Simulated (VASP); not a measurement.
# InSe: formation energy of a vacancy on the Se site

Aim: the formation energy and local structure of a vacancy on the Se site in InSe. The start is a cell from a database of measured crystal structures.

Main program and level: VASP 6.6.1; r2SCAN; plane waves and PAW (In, Se), in the first sound run; inputs show where later runs differ.

The database entry behind the starting cell differs from later determinations by our own check (c about 1.7 % long), so it need not match the best structure at ambient conditions.

## Step 1: The host crystal

It takes space group P6_3/mmc (No. 194, hexagonal). The conventional cell has a = 4.050 Å, b = 4.050 Å, c = 16.930 Å, α = 90.00°, β = 90.00°, γ = 120.00°. In has 3 Se at 2.52 Å nearest. Nearest to Se lie 3 In at 2.52 Å. Farther neighbours and most contacts between anions are not listed.

As a file:

```cif
data_structure
_symmetry_space_group_name_H-M 'P6_3/mmc'
_symmetry_Int_Tables_number 194
_cell_length_a 4.0500
_cell_length_b 4.0500
_cell_length_c 16.9300
_cell_angle_alpha 90.000
_cell_angle_beta 90.000
_cell_angle_gamma 120.000
_cell_volume 240.49
loop_
_atom_site_label
_atom_site_type_symbol
_atom_site_symmetry_multiplicity
_atom_site_Wyckoff_symbol
_atom_site_fract_x
_atom_site_fract_y
_atom_site_fract_z
_atom_site_occupancy
In1 In 4 f 0.66667 0.33333 0.84300 1
Se1 Se 4 f 0.66667 0.33333 0.39800 1
```

## Step 2: The host at zero pressure

First cell and atoms are relaxed at a raised cutoff, so that later runs start from this functional's own cell.

INCAR reads:

```
SYSTEM = InSe
PREC = Accurate
ENCUT = 350
EDIFF = 1E-06
NELM = 120
ISMEAR = 0
SIGMA = 0.05
LREAL = .FALSE.
ALGO = Normal
METAGGA = R2SCAN
LASPH = .TRUE.
NBANDS = 26
LORBIT = 11
LWAVE = .FALSE.
LCHARG = .FALSE.
KPAR = 4
IBRION = 2
NSW = 40
ISIF = 3
EDIFFG = -0.02
POTIM = 0.4
```

POSCAR reads:

```
InSe
1.0
    4.0500000000      0.0000000000      0.0000000000
   -2.0250000000      3.5074028853      0.0000000000
    0.0000000000      0.0000000000     16.9300000000
In Se
4 4
Direct
    0.6666666667      0.3333333333      0.8430000000
    0.3333333333      0.6666666667      0.3430000000
    0.6666666667      0.3333333333      0.6570000000
    0.3333333333      0.6666666667      0.1570000000
    0.6666666667      0.3333333333      0.3980000000
    0.3333333333      0.6666666667      0.8980000000
    0.6666666667      0.3333333333      0.1020000000
    0.3333333333      0.6666666667      0.6020000000
```

KPOINTS reads:

```
Automatic mesh
0
Gamma
5 5 2
0 0 0
```

PAW data sets: In and Se (PBE family, release 64).

On the command line:

```
> mpirun -np 4 vasp_std
```

The log of the run:

```text
[banner, memory and clock lines left out]
running    4 mpi-ranks, on    1 nodes
 distrk:  each k-point on    1 cores,    4 groups
 distr:  one band on    1 cores,    1 groups

 POSCAR found type information on POSCAR InSe
 POSCAR found :  2 types and       8 ions
|                                                                             |
|               ----> ADVICE to this user running VASP <----                  |
|                                                                             |
|     You enforced a specific xc type in the INCAR file but a different       |
|     [... a line on the potential file left out ...]
|     I HOPE YOU KNOW WHAT YOU ARE DOING!                                     |
|                                                                             |

 LDA part: xc-table for (None), standard interpolation
 POSCAR, INCAR and KPOINTS ok, starting setup
 FFT: planning ... GRIDC
 FFT: planning ... GRID_SOFT
 FFT: planning ... GRID
 WAVECAR not read
 entering main loop
       N       E                     dE             d eps       ncg     rms          rms(c)
DAV:   1     0.372473400666E+02    0.37247E+02   -0.10861E+04   520   0.833E+02
DAV:   2    -0.140223035354E+03   -0.17747E+03   -0.17137E+03   692   0.160E+02
DAV:   3    -0.155829982447E+03   -0.15607E+02   -0.15528E+02   666   0.537E+01
DAV:   4    -0.156058403602E+03   -0.22842E+00   -0.22810E+00   656   0.742E+00
DAV:   5    -0.156061874879E+03   -0.34713E-02   -0.34687E-02   676   0.874E-01    0.107E+01
DAV:   6    -0.151043996129E+03    0.50179E+01   -0.27860E+00   586   0.758E+00    0.734E+00
DAV:   7    -0.150994632026E+03    0.49364E-01   -0.12654E+00   596   0.440E+00    0.124E+00
DAV:   8    -0.150976842991E+03    0.17789E-01   -0.96580E-02   646   0.137E+00    0.727E-01
DAV:   9    -0.150979822480E+03   -0.29795E-02   -0.16467E-02   598   0.520E-01    0.259E-01
DAV:  10    -0.150979997549E+03   -0.17507E-03   -0.25131E-03   642   0.223E-01    0.953E-02
DAV:  11    -0.150980128674E+03   -0.13112E-03   -0.27007E-04   612   0.805E-02    0.275E-02
DAV:  12    -0.150980144430E+03   -0.15756E-04   -0.27732E-05   650   0.286E-02    0.632E-03
DAV:  13    -0.150980148964E+03   -0.45342E-05   -0.69356E-06   630   0.125E-02    0.405E-03
DAV:  14    -0.150980148232E+03    0.73235E-06   -0.78219E-07   316   0.422E-03
   1 F= -.15098015E+03 E0= -.15097960E+03  d E =-.150980E+03
 curvature:   0.00 expect dE= 0.000E+00 dE for cont linesearch  0.000E+00
 trial: gam= 0.00000 g(F)=  0.219E+01 g(S)=  0.228E+01 ort = 0.000E+00 (trialstep = 0.100E+01)
 search vector abs. value=  0.447E+01
 bond charge predicted
       N       E                     dE             d eps       ncg     rms          rms(c)
DAV:   1    -0.153149001142E+03   -0.21689E+01   -0.83954E+01   544   0.380E+01    0.800E+00
DAV:   2    -0.152448707529E+03    0.70029E+00   -0.63511E+00   596   0.114E+01    0.409E+00
DAV:   3    -0.152307083835E+03    0.14162E+00   -0.11750E+00   544   0.390E+00    0.190E+00
DAV:   4    -0.152279085107E+03    0.27999E-01   -0.51193E-02   598   0.122E+00    0.818E-01
DAV:   5    -0.152271273309E+03    0.78118E-02   -0.20244E-02   556   0.675E-01    0.428E-01
DAV:   6    -0.152271778232E+03   -0.50492E-03   -0.18258E-03   594   0.165E-01    0.139E-01
DAV:   7    -0.152271484011E+03    0.29422E-03   -0.11993E-03   558   0.164E-01    0.470E-02
DAV:   8    -0.152271500681E+03   -0.16670E-04   -0.31493E-05   600   0.249E-02    0.269E-02
DAV:   9    -0.152271509291E+03   -0.86103E-05   -0.11071E-05   544   0.162E-02    0.328E-03
DAV:  10    -0.152271509689E+03   -0.39736E-06   -0.32080E-07   318   0.282E-03
   2 F= -.15227151E+03 E0= -.15227151E+03  d E =-.129136E+01
[... from here on, the cycles between the ionic steps are left out ...]
   3 F= -.15245085E+03 E0= -.15245084E+03  d E =-.147070E+01
   4 F= -.15270209E+03 E0= -.15270152E+03  d E =-.251238E+00
   5 F= -.15279712E+03 E0= -.15279711E+03  d E =-.346266E+00
   6 F= -.15279891E+03 E0= -.15279890E+03  d E =-.348056E+00
   7 F= -.15287391E+03 E0= -.15287391E+03  d E =-.750062E-01
   8 F= -.15289564E+03 E0= -.15289564E+03  d E =-.967331E-01
   9 F= -.15291327E+03 E0= -.15291327E+03  d E =-.176264E-01
  10 F= -.15291873E+03 E0= -.15291873E+03  d E =-.230942E-01
  11 F= -.15291917E+03 E0= -.15291917E+03  d E =-.433726E-03
  12 F= -.15291940E+03 E0= -.15291940E+03  d E =-.666911E-03
  13 F= -.15291970E+03 E0= -.15291970E+03  d E =-.301332E-03
  14 F= -.15292046E+03 E0= -.15292046E+03  d E =-.105985E-02
  15 F= -.15292133E+03 E0= -.15292133E+03  d E =-.192884E-02
  16 F= -.15292144E+03 E0= -.15292144E+03  d E =-.204497E-02
  17 F= -.15292167E+03 E0= -.15292167E+03  d E =-.227808E-03
  18 F= -.15292224E+03 E0= -.15292224E+03  d E =-.795403E-03
 curvature:  -3.09 expect dE=-0.305E-02 dE for cont linesearch -0.326E-03
 ZBRENT: increasing intervall
 opt :   1.0978  next Energy=  -152.922896 (dE=-0.145E-02)
 bond charge predicted
       N       E                     dE             d eps       ncg     rms          rms(c)
DAV:   1    -0.152923248846E+03   -0.10084E-02   -0.29463E-01   520   0.226E+00    0.271E-01
DAV:   2    -0.152923447096E+03   -0.19825E-03   -0.14719E-02   532   0.545E-01    0.149E-01
DAV:   3    -0.152923109947E+03    0.33715E-03   -0.93274E-04   584   0.131E-01    0.928E-02
DAV:   4    -0.152922899721E+03    0.21023E-03   -0.38336E-04   562   0.885E-02    0.338E-02
DAV:   5    -0.152922877547E+03    0.22174E-04   -0.99258E-05   636   0.433E-02    0.206E-02
DAV:   6    -0.152922875029E+03    0.25174E-05   -0.51860E-06   592   0.113E-02    0.659E-03
DAV:   7    -0.152922872650E+03    0.23792E-05   -0.40073E-06   520   0.936E-03    0.252E-03
DAV:   8    -0.152922872605E+03    0.45311E-07   -0.35978E-07   276   0.262E-03
  19 F= -.15292287E+03 E0= -.15292287E+03  d E =-.142763E-02
 curvature:  -6.21 expect dE=-0.555E-03 dE for cont linesearch -0.722E-04
 trial: gam=-0.14594 g(F)=  0.561E-06 g(S)=  0.887E-04 ort = 0.502E-03 (trialstep = 0.307E+00)
 search vector abs. value=  0.404E-03
 reached required accuracy - stopping structural energy minimisation
```

The job ended after 8.5 min (4 MPI ranks of AMD EPYC 9R45, shared host; peak memory 1.2 GiB).

The logs omit lines about the potential files and the build; timing stands in the text.

Parts of OUTCAR (step 2):

```text
ion  position               nearest neighbor table
   1  0.667  0.333  0.843-   6 2.52   6 2.52   6 2.52   3 3.15
   2  0.333  0.667  0.343-   5 2.52   5 2.52   5 2.52   4 3.15
   3  0.667  0.333  0.657-   8 2.52   8 2.52   8 2.52   1 3.15
   4  0.333  0.667  0.157-   7 2.52   7 2.52   7 2.52   2 3.15
   5  0.667  0.333  0.398-   2 2.52   2 2.52   2 2.52
   6  0.333  0.667  0.898-   1 2.52   1 2.52   1 2.52
   7  0.667  0.333  0.102-   4 2.52   4 2.52   4 2.52
   8  0.333  0.667  0.602-   3 2.52   3 2.52   3 2.52

  LATTYP: Found a hexagonal cell.
 ALAT       =     4.0500000000
 C/A-ratio  =     4.1802469136

 Subroutine GETGRP returns: Found 24 space group operations
 (whereof 12 operations were pure point group operations)

The static configuration has the point symmetry D_3d.
 The point group associated with its full space group is D_6h.

 Found     10 irreducible k-points:

   k-points           NKPTS =     10   k-points in BZ     NKDIM =     10   number of bands    NBANDS=     26

   dimension x,y,z NGX =    28 NGY =   28 NGZ =  108
   dimension x,y,z NGXF=    56 NGYF=   56 NGZF=  216

   ENCUT  =  350.0 eV  25.72 Ry    5.07 a.u.   6.18  6.18 25.83*2*pi/ulx,y,z

   NELECT =      36.0000    total number of electrons

 k-points in reciprocal lattice and weights: Automatic mesh
   0.00000000  0.00000000  0.00000000       0.020
   0.20000000  0.00000000  0.00000000       0.120
   0.40000000 -0.00000000  0.00000000       0.120
   0.20000000  0.20000000  0.00000000       0.120
   0.40000000  0.20000000  0.00000000       0.120
   0.00000000  0.00000000  0.50000000       0.020
   0.20000000  0.00000000  0.50000000       0.120
   0.40000000 -0.00000000  0.50000000       0.120
   0.20000000  0.20000000  0.50000000       0.120
   0.40000000  0.20000000  0.50000000       0.120

 average (electrostatic) potential at core
       1 -43.7379       2 -43.7379       3 -43.7379       4 -43.7379       5 -59.9963
       6 -59.9963       7 -59.9963       8 -59.9963

 E-fermi :   2.4152

 k-point     1 :       0.0000    0.0000    0.0000
  band No.  band energies     occupation
    ...
     14       0.9883      2.00000
     15       0.9883      2.00000
     16       1.0678      2.00000
     17       1.0678      2.00000
     18       2.2067      2.00000
     19       3.0993      0.00000
     20       4.0957      0.00000
     21       4.7858      0.00000
     22       4.8055      0.00000
     23       6.8266      0.00000
    ...

 k-point     2 :       0.2000    0.0000    0.0000
  band No.  band energies     occupation
    ...
     14       0.5624      2.00000
     15       0.5907      2.00000
     16       0.7188      2.00000
     17       1.3271      2.00000
     18       1.8871      2.00000
     19       4.4435      0.00000
     20       4.7078      0.00000
     21       4.9987      0.00000
     22       5.3220      0.00000
     23       6.4417      0.00000
    ...

 k-point     3 :       0.4000   -0.0000    0.0000
  band No.  band energies     occupation
    ...
     14       0.0510      2.00000
     15       0.2194      2.00000
     16       0.2320      2.00000
     17       0.7182      2.00000
     18       1.0444      2.00000
     19       3.9196      0.00000
     20       4.0765      0.00000
     21       4.4750      0.00000
     22       4.5811      0.00000
     23       6.1513      0.00000
    ...

  Total        0.0877275      0.0877275      0.0547944      0.0000000     -0.0000000      0.0000000
  in kB        0.5699279      0.5699279      0.3559755      0.0000000     -0.0000000      0.0000000
  external PRESSURE =       0.4986104 kB  Pullay stress =       0.0000000 kB

  energy-cutoff  :      350.00
  volume of cell :      246.62
      direct lattice vectors                 reciprocal lattice vectors
     4.052719266 -0.000000000  0.000000000     0.246747908  0.142459971 -0.000000000
    -2.026359633  3.509757839  0.000000000     0.000000000  0.284919942  0.000000000
     0.000000000 -0.000000000 17.338155348    -0.000000000 -0.000000000  0.057676263

 POSITION                                       TOTAL-FORCE (eV/Angst)
 -----------------------------------------------------------------------------------
      2.02636      1.16992     14.39799        -0.000000      0.000000     -0.000189
     -0.00000      2.33984      5.72891         0.000000     -0.000000     -0.000189
      2.02636      1.16992     11.60924        -0.000000      0.000000      0.000189
     -0.00000      2.33984      2.94017         0.000000     -0.000000      0.000189
      2.02636      1.16992      6.99558         0.000000     -0.000000     -0.001897
     -0.00000      2.33984     15.66465         0.000000     -0.000000     -0.001897
      2.02636      1.16992      1.67350        -0.000000      0.000000      0.001897
     -0.00000      2.33984     10.34258        -0.000000      0.000000      0.001897
 -----------------------------------------------------------------------------------
    total drift:                               -0.000000      0.000000      0.000000

  FREE ENERGIE OF THE ION-ELECTRON SYSTEM (eV)
  ---------------------------------------------------
  free  energy   TOTEN  =      -152.9228726048 eV

  energy  without entropy=     -152.9228726048  energy(sigma->0) =     -152.92287260

 reached required accuracy - stopping structural energy minimisation

 total charge
# of ion       s       p       d       tot
------------------------------------------
    1        1.159   1.253   0.187   2.599
    2        1.159   1.253   0.187   2.599
    3        1.159   1.253   0.187   2.599
    4        1.159   1.253   0.187   2.599
    5        1.468   2.382   0.019   3.869
    6        1.468   2.382   0.019   3.869
    7        1.468   2.382   0.019   3.869
    8        1.468   2.382   0.019   3.869
--------------------------------------------------
tot         10.509  14.540   0.823  25.871

[... 3 further parts left out ...]
```

CONTCAR:

```
InSe
   1.00000000000000
     4.0527192663025060   -0.0000000000000000    0.0000000000000000
    -2.0263596331512530    3.5097578389979733    0.0000000000000000
     0.0000000000000000   -0.0000000000000000   17.3381553479163379
  In              Se
     4     4
Direct
     0.6666666667000030    0.3333333332999970    0.8304221672621322
     0.3333333332999970    0.6666666667000030    0.3304221672621321
     0.6666666667000030    0.3333333332999970    0.6695778327378678
     0.3333333332999970    0.6666666667000030    0.1695778327378679
     0.6666666667000030    0.3333333332999970    0.4034787476950265
     0.3333333332999970    0.6666666667000030    0.9034787476950266
     0.6666666667000030    0.3333333332999970    0.0965212523049734
     0.3333333332999970    0.6666666667000030    0.5965212523049734
```

The gap is read on the k-mesh alone, so it is an upper bound where the band edges lie off the mesh. The PAW data sets were made with PBE, which is usual practice but a small mismatch for other functionals. The data set In keeps the semicore shell frozen, which is cheaper and a little less accurate. The run keeps the 24 symmetry operations of its start, so it cannot find a distortion of lower symmetry.

Relaxation path:

```csv
step,energy less that of the first step (eV),largest force (eV/Å),pressure (GPa),volume (Å³)
1,0.0000,3.1125,7.13,240.49
2,-1.2914,0.2374,-4.22,279.31
3,-1.4707,0.9504,-2.11,267.80
4,-1.7219,0.5229,-1.35,258.01
5,-1.8170,0.2108,-0.13,247.31
6,-1.8188,0.1771,-0.32,248.76
7,-1.8938,0.2092,0.35,244.72
8,-1.9155,0.2366,1.00,241.20
9,-1.9331,0.1585,-0.46,245.62
10,-1.9386,0.0447,0.00,244.18
11,-1.9390,0.0314,0.00,244.18
12,-1.9393,0.0386,0.02,244.18
13,-1.9396,0.0341,0.03,244.22
14,-1.9403,0.0198,0.09,244.36
15,-1.9412,0.0097,0.19,244.64
16,-1.9413,0.0227,0.25,244.78
17,-1.9415,0.0205,0.23,244.96
18,-1.9421,0.0129,0.17,245.52
19,-1.9427,0.0019,0.05,246.62
```

```csv
"conventional cell, symmetrised",before,after,change
a (Å),4.050,4.053,+0.1 %
b (Å),4.050,4.053,+0.1 %
c (Å),16.930,17.338,+2.4 %
volume (Å³/atom),30.06,30.83,+2.5 %
```

The atoms that moved most (Å, as changes of fractional coordinates times the final cell):

```csv
atom,dx,dy,dz,length
In4,0.000,0.000,0.218,0.218
In3,0.000,0.000,0.218,0.218
In2,0.000,0.000,-0.218,0.218
In1,0.000,0.000,-0.218,0.218
Se7,0.000,0.000,-0.095,0.095
Se5,0.000,0.000,0.095,0.095
Se6,0.000,0.000,0.095,0.095
Se8,0.000,0.000,-0.095,0.095
```

The relaxed structure:

```cif
data_structure
_symmetry_space_group_name_H-M 'P 1'
_symmetry_Int_Tables_number 1
_cell_length_a 4.0527
_cell_length_b 4.0527
_cell_length_c 17.3382
_cell_angle_alpha 90.000
_cell_angle_beta 90.000
_cell_angle_gamma 120.000
_cell_volume 246.62
loop_
_atom_site_label
_atom_site_type_symbol
_atom_site_fract_x
_atom_site_fract_y
_atom_site_fract_z
_atom_site_occupancy
In1 In 0.66667 0.33333 0.83042 1
In2 In 0.33333 0.66667 0.33042 1
In3 In 0.66667 0.33333 0.66958 1
In4 In 0.33333 0.66667 0.16958 1
Se5 Se 0.66667 0.33333 0.40348 1
Se6 Se 0.33333 0.66667 0.90348 1
Se7 Se 0.66667 0.33333 0.09652 1
Se8 Se 0.33333 0.66667 0.59652 1
```

A gap read on the k-mesh alone can miss the band edges.

Numbers from this step:

```
electronic cycles              : 146
electrons                      : 36
free energy (TOTEN)            : -152.9229 eV
Fermi energy                   : 2.415 eV
metallic                       : no
gap on the k-mesh              : 0.8926 eV
least direct gap on the k-mesh : 0.8926 eV
```

The run ended after 19 ionic steps, 1.943 eV below its first step, once forces and stress met EDIFFG = -0.02.

(Part 1 of 7 ends here.)

[Lines on the potential files, build, host, timing and source positions are cut from VASP's logs without a mark.]

[Logs are printed without paths, hosts, clocks, repeated set-up lines and the standing remarks that a program may print on its own settings, such as how far it seeks lower states.]

[Hosts, paths, dates, database ids (printed as entryN), source tags and the programs' standing remarks are cut or masked in the printed files.]

[Runs that stopped without an error message from VASP are left out.]

[In band tables of VASP the shares of atoms and orbitals are scaled to a sum of 1 inside the atoms' spheres.]
